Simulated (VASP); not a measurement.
# MgZn3 (I4/mmm) in VASP: notebook, part 2 of 3

VASP 6.6.1. The steps go on from the part before.

### 3 Single point, r2SCAN+D4

This run uses another cell than the first one, of 16.15 Å³/atom, 1.032 times its volume.

File POSCAR:

```
MgZn3
1.0
   -2.0454211675      2.0454211675      3.8603020866
    2.0454211675     -2.0454211675      3.8603020866
    2.0454211675      2.0454211675     -3.8603020866
Mg Zn
1 3
Direct
    0.0000000000      0.0000000000      0.0000000000
    0.5000000000      0.5000000000      0.0000000000
    0.2500000000      0.7500000000      0.5000000000
    0.7500000000      0.2500000000      0.5000000000
```

File INCAR.step1:

```
ALGO = Normal
EDIFF = 1E-4
ENCUT = 520
GGA = PE
ISMEAR = -1
LASPH = T
LCHARG = F
LREAL = F
LWAVE = T
NBANDS = 27
NELM = 80
PREC = Accurate
SIGMA = 0.1
```

File INCAR.step2:

```
ALGO = Normal
EDIFF = 1E-7
ENCUT = 520
ISIF = 2
ISMEAR = -1
ISTART = 1
IVDW = 13
LASPH = T
LCHARG = T
LELF = T
LMIXTAU = T
LREAL = F
LVHAR = T
LWAVE = F
METAGGA = R2SCAN
NBANDS = 27
NELM = 80
PREC = Accurate
SIGMA = 0.1
VDW_A1 = 0.51559235
VDW_A2 = 5.77342911
VDW_S6 = 1.0
VDW_S8 = 0.6018749
```

File KPOINTS:

```
k-points
0
Gamma
  8 8 8
```

Potentials or basis: VASP PAW PBE potentials, release 64 (Mg, Zn).

On the command line:

```console
cat potpaw_PBE.64/Mg/POTCAR potpaw_PBE.64/Zn/POTCAR > POTCAR
cp INCAR.step1 INCAR
mpirun -np 1 vasp_std > vasp.out
cp INCAR.step2 INCAR
mpirun -np 1 vasp_std > vasp.out
```

OUTCAR:

```text
EDIFF = 1E-7
   ENCUT = 520
   ISIF = 2
   ISMEAR = -1
   ISTART = 1
   IVDW = 13
   LASPH = T
   LREAL = F
   METAGGA = R2SCAN
   NELM = 80
   PREC = Accurate

 ion  position               nearest neighbor table
   1  0.000  0.000  0.000-   4 2.81   3 2.81   3 2.81   4 2.81   3 2.81   4 2.81   4 2.81   3 2.81
                             2 2.89   2 2.89   2 2.89   2 2.89
   2  0.500  0.500  0.000-   3 2.81   4 2.81   3 2.81   4 2.81   3 2.81   4 2.81   3 2.81   4 2.81
                             1 2.89   1 2.89   1 2.89   1 2.89
   3  0.250  0.750  0.500-   1 2.81   2 2.81   1 2.81   2 2.81   1 2.81   2 2.81   1 2.81   2 2.81
                             4 2.89   4 2.89   4 2.89   4 2.89
   4  0.750  0.250  0.500-   2 2.81   1 2.81   1 2.81   2 2.81   1 2.81   2 2.81   2 2.81   1 2.81
                             3 2.89   3 2.89   3 2.89   3 2.89

  LATTYP: Found a body centered tetragonal cell.
 ALAT       =     4.0908423350
 C/A-ratio  =     1.8872895949

  Lattice vectors:

 A1 = (  -2.0454211675,   2.0454211675,   3.8603020866)
 A2 = (   2.0454211675,  -2.0454211675,   3.8603020866)
 A3 = (   2.0454211675,   2.0454211675,  -3.8603020866)

Analysis of symmetry for initial positions (statically):
=====================================================================
 Subroutine PRICEL returns:
 Original cell was already a primitive cell.

 Routine SETGRP: Setting up the symmetry group for a
 body centered tetragonal supercell.

 Subroutine GETGRP returns: Found 16 space group operations
 (whereof 16 operations were pure point group operations)
 out of a pool of 16 trial point group operations.

The static configuration has the point symmetry D_4h.

Analysis of symmetry for dynamics (positions and initial velocities):
=====================================================================
 Subroutine PRICEL returns:
 Original cell was already a primitive cell.

 Routine SETGRP: Setting up the symmetry group for a
 body centered tetragonal supercell.

 Subroutine GETGRP returns: Found 16 space group operations
 (whereof 16 operations were pure point group operations)
 out of a pool of 16 trial point group operations.

The dynamic configuration has the point symmetry D_4h.

 Subroutine INISYM returns: Found 16 space group operations
 (whereof 16 operations are pure point group operations),
 and found     1 'primitive' translations

----------------------------------------------------------------------------------------

                                     Primitive cell

  volume of cell :      64.6021

  direct lattice vectors                    reciprocal lattice vectors
    -2.045421167  2.045421167  3.860302087     0.000000000  0.244448433  0.129523542
     2.045421167 -2.045421167  3.860302087     0.244448433  0.000000000  0.129523542
     2.045421167  2.045421167 -3.860302087     0.244448433  0.244448433  0.000000000

  length of vectors
     4.823839519  4.823839519  4.823839519     0.276643063  0.276643063  0.345702290

  position of ions in fractional coordinates (direct lattice)
     0.000000000  0.000000000  0.000000000
     0.500000000  0.500000000  0.000000000
     0.250000000  0.750000000  0.500000000
     0.750000000  0.250000000  0.500000000

  ion indices of the primitive-cell ions
   primitive index   ion index
                 1           1
                 2           2
                 3           3
[... 29 lines left out ...]
            Coordinates               Weight
  0.000000  0.000000  0.000000      1.000000
  0.125000 -0.000000  0.000000      8.000000
  0.250000 -0.000000  0.000000      8.000000
  0.375000  0.000000  0.000000      8.000000
  0.500000 -0.000000  0.000000      4.000000
  0.125000  0.125000  0.000000      8.000000
[... 16 lines left out ...]
  0.250000  0.125000  0.125000     16.000000
  0.375000  0.125000  0.125000      8.000000
 [... further k-points ...]
   k-points           NKPTS =     59   k-points in BZ     NKDIM =     59   number of bands    NBANDS=     27
   number of dos      NEDOS =    301   number of ions     NIONS =      4
   total plane-waves  NPLWV =  46656
   dimension x,y,z NGX =    36 NGY =   36 NGZ =   36
   dimension x,y,z NGXF=    72 NGYF=   72 NGZF=   72
   ions per type =               1   3
   NGX,Y,Z   is equivalent  to a cutoff of  12.41, 12.41, 12.41 a.u.
   NGXF,Y,Z  is equivalent  to a cutoff of  24.81, 24.81, 24.81 a.u.
 SYSTEM =  unknown system
   PREC   = accura    normal or accurate (medium, high low for compatibility)
   ISTART =      1    job   : 0-new  1-cont  2-samecut
   ICHARG =      0    charge: 1-file 2-atom 10-const
   ISPIN  =      1    spin polarized calculation?
   LNONCOLLINEAR =      F non collinear calculations
   LSORBIT =      F    spin-orbit coupling
   LASPH  =      T    aspherical Exc in radial PAW
   ENCUT  =  520.0 eV  38.22 Ry    6.18 a.u.   8.97  8.97  8.97*2*pi/ulx,y,z
   NELM   =     80;   NELMIN=  2; NELMDL=  0     # of ELM steps
   EDIFF  = 0.1E-06   stopping-criterion for ELM
   LREAL  =      F    real-space projection
   EDIFFG = 0.1E-05   stopping-criterion for IOM
   NSW    =      0    number of steps for IOM
   IBRION =     -1    ionic relax: 0-MD 1-quasi-New 2-CG
   NFREE  =      0    steps in history (QN), initial steepest desc. (CG)
   ISIF   =      2    stress and relaxation
   ISYM   =      2    0-nonsym 1-usesym 2-fastsym
   POTIM  = 0.5000    time-step for ionic-motion
   TEBEG  =    0.0;   TEEND  =   0.0 temperature during run
   PSTRESS=    0.0 pullay stress
   NELECT =      38.0000    total number of electrons
   NUPDOWN=      -1.0000    fix difference up-down
   EMIN   =  10.00;   EMAX   =-10.00  energy-range for DOS
   EFERMI =   0.00;   METHOD = LEGACY
   ISMEAR =    -1;   SIGMA  =   0.10  broadening in eV -4-tet -1-fermi 0-gaus
   EFERMI_NEDOS =   21; number of points for ismear=-14 and -15
   IALGO  =     38    algorithm
   IMIX   =      4    mixing-type and parameters
     AMIX     =   0.40;   BMIX     =  1.00
     AMIX_MAG =   1.60;   BMIX_MAG =  1.00
  volume/ion in A,a.u.               =      16.15       108.99
  Fermi-wavevector in a.u.,A,eV,Ry     =   1.371683  2.592105 25.599557  1.881514
  Thomas-Fermi vector in A             =   2.497358
   LORBIT       =      0    0 simple, 1 ext, 2 COOP (PROOUT), +10 PAW based schemes
   METAGGA = R2SCAN    functional components
   LHFCALC =     F    Hartree Fock is set to
   AEXX    =    0.0000 exact exchange contribution
   IVDW    =    13    specifies the selected vdW correction
   LEPSILON=     F    determine dielectric tensor
   LRPA    =     F    only Hartree local field effects (RPA)
 non-spin polarized calculation
  energy-cutoff  :      520.00
  volume of cell :       64.60
 maximum number of plane-waves:      1774
   NGX = 17   NGY = 17   NGZ = 17

 number of electron      37.9999975 magnetization

 Free energy of the ion-electron system (eV)
  ---------------------------------------------------
  ext. energy  EPLUGINS =         0.00000000
  ---------------------------------------------------
  free energy    TOTEN  =       -30.91432856 eV

  energy without entropy =      -30.87321419  energy(sigma->0) =      -30.89377138

 E-fermi :   3.0895     XC(G=0): -11.8180

 val. band max:        3.0878344187   @ k =  -0.1250   0.1250   0.0000
 cond. band min:       3.1375855861   @ k =  -0.1250   0.1250   0.0000
 fundamental gap:      0.0497511674
 Fermi energy:         3.0895130413

 k-point     1 :       0.0000    0.0000    0.0000
  band No.  band energies     occupation
      1      -7.0295      2.00000
      2      -5.1572      2.00000
      3      -5.1186      2.00000
      4      -5.0301      2.00000
      5      -4.8735      2.00000
      6      -4.8735      2.00000
[... 709 lines left out ...]
     26      12.9309      0.00000
     27      13.7025      0.00000

 [... further k-points ...]

------------------------ aborting loop because EDIFF is reached ----------------------------------------

  DFT-D4 for vdW energy calculation

  Edisp (eV):   -0.34972

  FORCE on cell =-STRESS in cart. coord.  units (eV):
  Direction    XX          YY          ZZ          XY          YZ          ZX
  --------------------------------------------------------------------------------------
  -------------------------------------------------------------------------------------
  Total      -1.40065    -1.40065    -0.53481     0.00000     0.00000     0.00000
  in kB     -34.73715   -34.73715   -13.26357     0.00000     0.00000     0.00000
  external pressure =      -27.58 kB  Pullay stress =        0.00 kB

 VOLUME and BASIS-vectors are now :
 -----------------------------------------------------------------------------
  energy-cutoff  :      520.00
  volume of cell :       64.60
      direct lattice vectors                 reciprocal lattice vectors
    -2.045421167  2.045421167  3.860302087     0.000000000  0.244448433  0.129523542
     2.045421167 -2.045421167  3.860302087     0.244448433  0.000000000  0.129523542
     2.045421167  2.045421167 -3.860302087     0.244448433  0.244448433  0.000000000

 POSITION                                       TOTAL-FORCE (eV/Angst)
 -----------------------------------------------------------------------------------
      0.00000      0.00000      0.00000         0.000000     -0.000000     -0.000000
      0.00000      0.00000      3.86030         0.000000     -0.000000     -0.000000
      2.04542      0.00000      1.93015        -0.000000      0.000000     -0.000000
      0.00000      2.04542      1.93015        -0.000000      0.000000      0.000000
 -----------------------------------------------------------------------------------
    total drift:                               -0.000000      0.000000      0.000000

  FREE ENERGIE OF THE ION-ELECTRON SYSTEM (eV)
  ---------------------------------------------------
  free  energy   TOTEN  =       -31.2640458667 eV

  energy  without entropy=      -31.2229315039  energy(sigma->0) =      -31.24348869
```

Wall time 2.8 min (1 thread of Intel Xeon 6975P-C (Granite Rapids), shared host); peak memory 0.27 GiB.

Results:

* Free energy: -31.2640 eV
* Pressure: -2.8 GPa
* Band gap on the k mesh: zero (band 19 reaches 4.69 eV, above the bottom of band 20 at 0.98 eV)
* Dispersion energy per atom: -0.087 eV

Caveat: the PAW data sets were made with another functional, which shifts forces and pressure a little; pairwise dispersion overbinds metals, which lowers pressure and volume.

### 4 Single point, r2SCAN+D4

This run uses another cell than the first one, of 16.64 Å³/atom, 1.063 times its volume.

File POSCAR:

```
MgZn3
1.0
   -2.0660833858      2.0660833858      3.8992976762
    2.0660833858     -2.0660833858      3.8992976762
    2.0660833858      2.0660833858     -3.8992976762
Mg Zn
1 3
Direct
    0.0000000000      0.0000000000      0.0000000000
    0.5000000000      0.5000000000      0.0000000000
    0.2500000000      0.7500000000      0.5000000000
    0.7500000000      0.2500000000      0.5000000000
```

File INCAR.step1:

```
PREC = Accurate
ENCUT = 520
ISMEAR = -1
SIGMA = 0.1
LREAL = False
LASPH = True
NELM = 100
NBANDS = 27
GGA = PE
ALGO = Normal
EDIFF = 1E-4
LWAVE = True
LCHARG = False
```

File INCAR.step2:

```
PREC = Accurate
ENCUT = 520
EDIFF = 1E-6
ISMEAR = -1
SIGMA = 0.1
LREAL = False
LASPH = True
NELM = 100
ALGO = Normal
ISIF = 2
LWAVE = False
LCHARG = False
METAGGA = R2SCAN
LMIXTAU = True
IVDW = 13
VDW_S6 = 1.0
VDW_S8 = 0.6018749
VDW_A1 = 0.51559235
VDW_A2 = 5.77342911
NBANDS = 27
ISTART = 1
```

File KPOINTS:

```
regular mesh
0
Gamma
  8 8 8
```

On the command line:

```console
cat potpaw_PBE.64/Mg/POTCAR potpaw_PBE.64/Zn/POTCAR > POTCAR
cp INCAR.step1 INCAR
mpirun -np 1 vasp_std > vasp.out
cp INCAR.step2 INCAR
mpirun -np 1 vasp_std > vasp.out
```

Run time: 2.7 min. Hardware: 1 thread of Intel Xeon 6975P-C (Granite Rapids), shared host; peak memory 0.27 GiB.

Results (log left out):

| Quantity | Value |
| --- | --- |
| Free energy | -31.2188 eV |
| Pressure | -4.4 GPa |
| Band gap on the k mesh | zero (band 19 reaches 4.49 eV, above the bottom of band 20 at 0.76 eV) |
| Dispersion energy per atom | -0.085 eV |

Stress tensor (GPa, compression positive):
```
-5.05  0.00  0.00
 0.00 -5.05  0.00
 0.00  0.00 -2.98
```

Levels at points of the mesh, in eV from the Fermi level:
```
           k point  band 16  band 17  band 18  band 19  band 20  band 21  band 22  band 23
(0.00, 0.00, 0.00)    -7.19    -0.08     1.54     1.54     1.94     2.52     2.55     2.55
(0.50, 0.00, 0.00)    -6.44    -6.43    -1.20    -1.07     1.91     2.97     3.58     3.94
(0.50, 0.50, 0.00)    -4.84    -4.81    -2.67    -2.67    -2.12    -0.42     4.53     5.96
(0.50, 0.50, 0.50)    -6.96    -6.66    -1.08    -1.08     0.37     2.23     8.47     9.14
```

Caveat: the PAW data sets were made with another functional, which shifts forces and pressure a little; pairwise dispersion overbinds metals, which lowers pressure and volume.

### 5 Single point, r2SCAN+D4

This run uses another cell than the first one, of 17.14 Å³/atom, 1.095 times its volume.

File POSCAR:

```
MgZn3
1.0
   -2.0863403970      2.0863403970      3.9375285228
    2.0863403970     -2.0863403970      3.9375285228
    2.0863403970      2.0863403970     -3.9375285228
Mg Zn
1 3
Direct
    0.0000000000      0.0000000000      0.0000000000
    0.5000000000      0.5000000000      0.0000000000
    0.2500000000      0.7500000000      0.5000000000
    0.7500000000      0.2500000000      0.5000000000
```

File INCAR.step1:

```
SYSTEM = MgZn3
  ALGO = Normal
  EDIFF = 1E-4
  ENCUT = 520
  GGA = PE
  ISMEAR = -1
  LASPH = .TRUE.
  LCHARG = .FALSE.
  LREAL = .FALSE.
  LWAVE = .TRUE.
  NBANDS = 27
  NELM = 60
  PREC = Accurate
  SIGMA = 0.1
```

File INCAR.step2:

```
SYSTEM = MgZn3
  ALGO = Normal
  EDIFF = 1E-7
  ENCUT = 520
  ISIF = 2
  ISMEAR = -1
  ISTART = 1
  IVDW = 13
  LASPH = .TRUE.
  LCHARG = .FALSE.
  LMIXTAU = .TRUE.
  LREAL = .FALSE.
  LWAVE = .FALSE.
  METAGGA = R2SCAN
  NBANDS = 27
  NELM = 60
  PREC = Accurate
  SIGMA = 0.1
  VDW_A1 = 0.51559235
  VDW_A2 = 5.77342911
  VDW_S6 = 1.0
  VDW_S8 = 0.6018749
```

File KPOINTS:

```
k-points
0
G
  8 8 8
  0 0 0
```

Potentials or basis: VASP PAW PBE potentials, release 64 (Mg, Zn).

On the command line:

```console
cat potpaw_PBE.64/Mg/POTCAR potpaw_PBE.64/Zn/POTCAR > POTCAR
cp INCAR.step1 INCAR
mpirun -np 1 vasp_std > vasp.out
cp INCAR.step2 INCAR
mpirun -np 1 vasp_std > vasp.out
```

OUTCAR:

```text
SYSTEM = MgZn3
   EDIFF = 1E-7
   ENCUT = 520
   ISIF = 2
   ISMEAR = -1
   ISTART = 1
   IVDW = 13
   LASPH = .TRUE.
   LREAL = .FALSE.
   METAGGA = R2SCAN
   NELM = 60
   PREC = Accurate

 ion  position               nearest neighbor table
   1  0.000  0.000  0.000-   4 2.87   3 2.87   3 2.87   4 2.87   3 2.87   4 2.87   4 2.87   3 2.87
                             2 2.95   2 2.95   2 2.95   2 2.95
   2  0.500  0.500  0.000-   3 2.87   4 2.87   3 2.87   4 2.87   3 2.87   4 2.87   3 2.87   4 2.87
                             1 2.95   1 2.95   1 2.95   1 2.95
   3  0.250  0.750  0.500-   1 2.87   2 2.87   1 2.87   2 2.87   1 2.87   2 2.87   1 2.87   2 2.87
[... 929 lines left out ...]
  --------------------------------------------------------------------------------------
  -------------------------------------------------------------------------------------
  Total      -2.68352    -2.68352    -1.84552     0.00000    -0.00000     0.00000
  in kB     -62.71356   -62.71356   -43.12963     0.00000    -0.00000     0.00000
  external pressure =      -56.19 kB  Pullay stress =        0.00 kB

 VOLUME and BASIS-vectors are now :
 -----------------------------------------------------------------------------
  energy-cutoff  :      520.00
  volume of cell :       68.56
      direct lattice vectors                 reciprocal lattice vectors
    -2.086340397  2.086340397  3.937528523     0.000000000  0.239654086  0.126983207
     2.086340397 -2.086340397  3.937528523     0.239654086  0.000000000  0.126983207
     2.086340397  2.086340397 -3.937528523     0.239654086  0.239654086  0.000000000

 POSITION                                       TOTAL-FORCE (eV/Angst)
 -----------------------------------------------------------------------------------
      0.00000      0.00000      0.00000        -0.000000      0.000000      0.000000
      0.00000      0.00000      3.93753        -0.000000      0.000000      0.000000
      2.08634      0.00000      1.96876        -0.000000     -0.000000     -0.000000
      0.00000      2.08634      1.96876         0.000000      0.000000      0.000000
 -----------------------------------------------------------------------------------
    total drift:                               -0.000000     -0.000000      0.000000

  FREE ENERGIE OF THE ION-ELECTRON SYSTEM (eV)
  ---------------------------------------------------
  free  energy   TOTEN  =       -31.1583266227 eV

  energy  without entropy=      -31.1149673424  energy(sigma->0) =      -31.13664698
```

It took 5.2 min on 1 thread of Intel Xeon 6975P-C (Granite Rapids), shared host; peak memory 0.31 GiB.

What came out:

```
Free energy                : -31.1583 eV
Pressure                   : -5.6 GPa
Band gap on the k mesh     : zero (band 19 reaches 4.30 eV, above the bottom of band 20 at 0.56 eV)
Dispersion energy per atom : -0.083 eV
```

Caveat: the PAW data sets were made with another functional, which shifts forces and pressure a little; pairwise dispersion overbinds metals, which lowers pressure and volume.

(Continued in part 3 of 3.)
